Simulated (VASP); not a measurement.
# ScClO (P4/nmm) in VASP: single point with PBEsol

Aim: the single point of ScClO with PBEsol.

Program: VASP 6.6.1. These are calculated values, not measurements. Logs are shortened: lines on timing, memory, paths and dates and some standing lists are left out, and cuts for length are marked.

**1. The crystal as given**

It takes space group P4/nmm (No. 129, tetragonal). Conventional cell: a = 3.571 Å, b = 3.571 Å, c = 7.956 Å, α = 90.00°, β = 90.00°, γ = 90.00°. Sc (site symmetry 4mm) is surrounded by 4 O at 2.08 Å. Around Cl (site symmetry 4mm) lie 4 Sc at 2.94 Å and 4 O at 3.13 Å. O (site symmetry -4m2) has 4 Sc at 2.08 Å as nearest neighbours.

The cell comes from a database or a generator and needn't be the stable form of this composition.

**2. Single point, PBEsol**

The input, INCAR:

```
PREC     = Accurate       # precision mode
ENCUT    = 520            # plane-wave cutoff, eV
EDIFF    = 1E-6           # SCF threshold, eV
ISMEAR   = 0              # smearing method
SIGMA    = 0.01           # smearing width, eV
LREAL    = False          # projectors in reciprocal space
LASPH    = True           # aspherical terms in the spheres
NELM     = 60             # most SCF steps
ALGO     = Normal         # electronic algorithm
ISIF     = 2              # what is computed and relaxed
LWAVE    = False          # write WAVECAR
LCHARG   = False          # write CHGCAR
GGA      = PS             # functional
NBANDS   = 33             # bands
```

The input, KPOINTS:

```
regular mesh
0
Gamma
  6 6 2
```

The input, POSCAR:

```
ScClO
1.0
    3.5713700000      0.0000000000      0.0000000000
    0.0000000000      3.5713700000      0.0000000000
    0.0000000000      0.0000000000      7.9561300000
Sc Cl O
2 2 2
Direct
    0.0000000000      0.5000000000      0.1345630000
    0.5000000000      0.0000000000      0.8654370000
    0.0000000000      0.5000000000      0.6766410000
    0.5000000000      0.0000000000      0.3233590000
    0.5000000000      0.5000000000      0.0000000000
    0.0000000000      0.0000000000      0.0000000000
```

Potentials or basis: VASP PAW PBE potentials, release 64 (Sc_sv, Cl, O).

Started as:

```console
$ cat potpaw_PBE.64/Sc_sv/POTCAR potpaw_PBE.64/Cl/POTCAR potpaw_PBE.64/O/POTCAR > POTCAR
$ mpirun -np 1 vasp_std > vasp.out
```

OUTCAR:

```text
PREC = Accurate
   ENCUT = 520
   EDIFF = 1E-6
   ISMEAR = 0
   LREAL = False
   LASPH = True
   NELM = 60
   ISIF = 2
   GGA = PS

 ion  position               nearest neighbor table
   1  0.000  0.500  0.135-   5 2.08   6 2.08   6 2.08   5 2.08   4 2.94   4 2.94   4 2.94   4 2.94
                             2 3.31   2 3.31   2 3.31   2 3.31
   2  0.500  0.000  0.865-   5 2.08   6 2.08   5 2.08   6 2.08   3 2.94   3 2.94   3 2.94   3 2.94
                             1 3.31   1 3.31   1 3.31   1 3.31
   3  0.000  0.500  0.677-   2 2.94   2 2.94   2 2.94   2 2.94
   4  0.500  0.000  0.323-   1 2.94   1 2.94   1 2.94   1 2.94
   5  0.500  0.500  0.000-   1 2.08   2 2.08   2 2.08   1 2.08
   6  0.000  0.000  0.000-   1 2.08   2 2.08   1 2.08   2 2.08

  LATTYP: Found a simple tetragonal cell.
 ALAT       =     3.5713700000
 C/A-ratio  =     2.2277529351

  Lattice vectors:

 A1 = (   3.5713700000,   0.0000000000,   0.0000000000)
 A2 = (   0.0000000000,   3.5713700000,   0.0000000000)
 A3 = (   0.0000000000,   0.0000000000,   7.9561300000)

Analysis of symmetry for initial positions (statically):
=====================================================================
 Subroutine PRICEL returns:
 Original cell was already a primitive cell.

 Routine SETGRP: Setting up the symmetry group for a
 simple tetragonal supercell.

 Subroutine GETGRP returns: Found 16 space group operations
 (whereof  8 operations were pure point group operations)
 out of a pool of 16 trial point group operations.

The static configuration has the point symmetry D_2d.
 The point group associated with its full space group is D_4h.

Analysis of symmetry for dynamics (positions and initial velocities):
=====================================================================
 Subroutine PRICEL returns:
 Original cell was already a primitive cell.

 Routine SETGRP: Setting up the symmetry group for a
 simple tetragonal supercell.

 Subroutine GETGRP returns: Found 16 space group operations
 (whereof  8 operations were pure point group operations)
 out of a pool of 16 trial point group operations.

The dynamic configuration has the point symmetry D_2d.
 The point group associated with its full space group is D_4h.

 Subroutine INISYM returns: Found 16 space group operations
 (whereof  8 operations are pure point group operations),
 and found     1 'primitive' translations

----------------------------------------------------------------------------------------

                                     Primitive cell

  volume of cell :     101.4779

  direct lattice vectors                    reciprocal lattice vectors
     3.571370000  0.000000000  0.000000000     0.280004592  0.000000000  0.000000000
     0.000000000  3.571370000  0.000000000     0.000000000  0.280004592  0.000000000
     0.000000000  0.000000000  7.956130000     0.000000000  0.000000000  0.125689248

  length of vectors
     3.571370000  3.571370000  7.956130000     0.280004592  0.280004592  0.125689248

  position of ions in fractional coordinates (direct lattice)
     0.000000000  0.500000000  0.134563000
     0.500000000  0.000000000  0.865437000
     0.000000000  0.500000000  0.676641000
     0.500000000  0.000000000  0.323359000
     0.500000000  0.500000000  0.000000000
     0.000000000  0.000000000  0.000000000

  ion indices of the primitive-cell ions
   primitive index   ion index
                 1           1
                 2           2
                 3           3
                 4           4
                 5           5
                 6           6

----------------------------------------------------------------------------------------

 KPOINTS: regular mesh

Automatic generation of k-mesh.
 Grid dimensions read from file:
 generate k-points for:    6    6    2

 Generating k-lattice:

  Cartesian coordinates                     Fractional coordinates (reciprocal lattice)
     0.046667432  0.000000000  0.000000000     0.166666667  0.000000000  0.000000000
     0.000000000  0.046667432  0.000000000     0.000000000  0.166666667  0.000000000
     0.000000000  0.000000000  0.062844624     0.000000000  0.000000000  0.500000000

  Length of vectors
     0.046667432  0.046667432  0.062844624

  Shift w.r.t. Gamma in fractional coordinates (k-lattice)
     0.000000000  0.000000000  0.000000000

 Subroutine IBZKPT returns following result:
 ===========================================

 Found     20 irreducible k-points:

 Following reciprocal coordinates:
            Coordinates               Weight
  0.000000  0.000000  0.000000      1.000000
  0.166667  0.000000  0.000000      4.000000
  0.333333  0.000000  0.000000      4.000000
  0.500000  0.000000  0.000000      2.000000
  0.166667  0.166667  0.000000      4.000000
  0.333333  0.166667  0.000000      8.000000
[... 12 lines left out ...]
  0.500000  0.333333  0.500000      4.000000
  0.500000  0.500000  0.500000      1.000000
   k-points           NKPTS =     20   k-points in BZ     NKDIM =     20   number of bands    NBANDS=     33
   number of dos      NEDOS =    301   number of ions     NIONS =      6
   total plane-waves  NPLWV =  47040
   dimension x,y,z NGX =    28 NGY =   28 NGZ =   60
   dimension x,y,z NGXF=    56 NGYF=   56 NGZF=  120
   ions per type =               2   2   2
   NGX,Y,Z   is equivalent  to a cutoff of  13.03, 13.03, 12.54 a.u.
   NGXF,Y,Z  is equivalent  to a cutoff of  26.07, 26.07, 25.07 a.u.
 SYSTEM =  unknown system
   PREC   = accura    normal or accurate (medium, high low for compatibility)
   ISTART =      0    job   : 0-new  1-cont  2-samecut
   ICHARG =      2    charge: 1-file 2-atom 10-const
   ISPIN  =      1    spin polarized calculation?
   LNONCOLLINEAR =      F non collinear calculations
   LSORBIT =      F    spin-orbit coupling
   LASPH  =      T    aspherical Exc in radial PAW
   ENCUT  =  520.0 eV  38.22 Ry    6.18 a.u.   6.64  6.64 14.79*2*pi/ulx,y,z
   NELM   =     60;   NELMIN=  2; NELMDL= -5     # of ELM steps
   EDIFF  = 0.1E-05   stopping-criterion for ELM
   LREAL  =      F    real-space projection
   EDIFFG = 0.1E-04   stopping-criterion for IOM
   NSW    =      0    number of steps for IOM
   IBRION =     -1    ionic relax: 0-MD 1-quasi-New 2-CG
   NFREE  =      0    steps in history (QN), initial steepest desc. (CG)
   ISIF   =      2    stress and relaxation
   ISYM   =      2    0-nonsym 1-usesym 2-fastsym
   POTIM  = 0.5000    time-step for ionic-motion
   TEBEG  =    0.0;   TEEND  =   0.0 temperature during run
   PSTRESS=    0.0 pullay stress
   NELECT =      48.0000    total number of electrons
   NUPDOWN=      -1.0000    fix difference up-down
   EMIN   =  10.00;   EMAX   =-10.00  energy-range for DOS
   EFERMI =   0.00;   METHOD = LEGACY
   ISMEAR =     0;   SIGMA  =   0.01  broadening in eV -4-tet -1-fermi 0-gaus
   EFERMI_NEDOS =   21; number of points for ismear=-14 and -15
   IALGO  =     38    algorithm
   IMIX   =      4    mixing-type and parameters
     AMIX     =   0.40;   BMIX     =  1.00
     AMIX_MAG =   1.60;   BMIX_MAG =  1.00
  volume/ion in A,a.u.               =      16.91       114.13
  Fermi-wavevector in a.u.,A,eV,Ry     =   1.275552  2.410443 22.137115  1.627032
  Thomas-Fermi vector in A             =   2.408258
   LORBIT       =      0    0 simple, 1 ext, 2 COOP (PROOUT), +10 PAW based schemes
   GGA     = PS    functional components
   LHFCALC =     F    Hartree Fock is set to
   AEXX    =    0.0000 exact exchange contribution
   IVDW    =     0    specifies the selected vdW correction
   LEPSILON=     F    determine dielectric tensor
   LRPA    =     F    only Hartree local field effects (RPA)
 non-spin polarized calculation
 Gauss-broadening in eV      SIGMA  =   0.01
  energy-cutoff  :      520.00
  volume of cell :      101.48
 maximum number of plane-waves:      2755
 NGX is ok and might be reduce to    28
   NGX = 13   NGY = 13   NGZ = 29

 number of electron      48.0000010 magnetization

 Free energy of the ion-electron system (eV)
  ---------------------------------------------------
  ext. energy  EPLUGINS =         0.00000000
  ---------------------------------------------------
  free energy    TOTEN  =       -45.08422176 eV

  energy without entropy =      -45.08422176  energy(sigma->0) =      -45.08422176

 E-fermi :   1.7705     XC(G=0):  -9.9749

 val. band max:        1.7031020435   @ k =   0.0000   0.0000   0.0000
 cond. band min:       5.6016370566   @ k =   0.3333   0.3333   0.0000
 fundamental gap:      3.8985350132
 Fermi energy:         1.7704731772

 k-point     1 :       0.0000    0.0000    0.0000
  band No.  band energies     occupation
      1     -46.0421      2.00000
      2     -45.9930      2.00000
      3     -25.0424      2.00000
      4     -24.7260      2.00000
      5     -24.7260      2.00000
      6     -24.7179      2.00000
[... 25 lines left out ...]
     32       7.8478      0.00000
     33       8.2966      0.00000

 k-point     2 :       0.1667    0.0000    0.0000
  band No.  band energies     occupation
      1     -46.0364      2.00000
      2     -45.9939      2.00000
      3     -25.0388      2.00000
      4     -24.8061      2.00000
      5     -24.7156      2.00000
      6     -24.6938      2.00000
[... 25 lines left out ...]
     32       7.8517      0.00000
     33       8.1822      0.00000
[... 610 lines left out ...]
     32       7.1451      0.00000
     33       8.2084      0.00000

 k-point    20 :       0.5000    0.5000    0.5000
  band No.  band energies     occupation
      1     -45.9987      2.00000
      2     -45.9987      2.00000
      3     -25.0273      2.00000
      4     -25.0273      2.00000
      5     -24.8005      2.00000
      6     -24.8005      2.00000
[... 25 lines left out ...]
     32       6.8274      0.00000
     33       8.3780      0.00000

------------------------ aborting loop because EDIFF is reached ----------------------------------------

  FORCE on cell =-STRESS in cart. coord.  units (eV):
  Direction    XX          YY          ZZ          XY          YZ          ZX
  --------------------------------------------------------------------------------------
  -------------------------------------------------------------------------------------
  Total       -2.6894798     -2.6894798     -2.2326637      0.0000000      0.0000000     -0.0000000
  in kB      -42.4626708    -42.4626708    -35.2502607      0.0000000      0.0000000     -0.0000000
  external PRESSURE =     -40.0585341 kB  Pullay stress =       0.0000000 kB

 VOLUME and BASIS-vectors are now :
 -----------------------------------------------------------------------------
  energy-cutoff  :      520.00
  volume of cell :      101.48
      direct lattice vectors                 reciprocal lattice vectors
     3.571370000  0.000000000  0.000000000     0.280004592  0.000000000  0.000000000
     0.000000000  3.571370000  0.000000000     0.000000000  0.280004592  0.000000000
     0.000000000  0.000000000  7.956130000     0.000000000  0.000000000  0.125689248

 POSITION                                       TOTAL-FORCE (eV/Angst)
 -----------------------------------------------------------------------------------
      0.00000      1.78568      1.07060        -0.000000     -0.000000     -0.413314
      1.78568      0.00000      6.88553         0.000000     -0.000000      0.413314
      0.00000      1.78568      5.38344        -0.000000     -0.000000      0.241802
      1.78568      0.00000      2.57269        -0.000000      0.000000     -0.241802
      1.78568      1.78568      0.00000        -0.000000      0.000000      0.000000
      0.00000      0.00000      0.00000        -0.000000     -0.000000      0.000000
 -----------------------------------------------------------------------------------
    total drift:                                0.000000      0.000000     -0.000000

  FREE ENERGIE OF THE ION-ELECTRON SYSTEM (eV)
  ---------------------------------------------------
  free  energy   TOTEN  =       -45.0842217608 eV

  energy  without entropy=      -45.0842217608  energy(sigma->0) =      -45.08422176
```

Wall time 2.3 min (1 thread of AMD EPYC 7R13 (Zen 3), shared host); peak memory 0.2 GiB.

Results:

| Item | Value |
| --- | --- |
| Free energy | -45.0842 eV |
| Pressure | -4.0 GPa |
| Largest force | 0.413 eV/Å |
| Band gap on the k mesh | 3.90 eV, indirect (least direct gap 4.00 eV) |

Forces on the atoms (eV/Å):
```
Sc   0.000  0.000 -0.413
Sc   0.000  0.000  0.413
Cl   0.000  0.000  0.242
Cl   0.000  0.000 -0.242
O    0.000  0.000  0.000
O    0.000  0.000  0.000
```

Stress tensor (GPa, compression positive):
```
-4.25  0.00  0.00
 0.00 -4.25  0.00
 0.00  0.00 -3.53
```

Caveat: the PAW data sets were made with another functional, which shifts forces and pressure a little. A k mesh can miss the band edges.
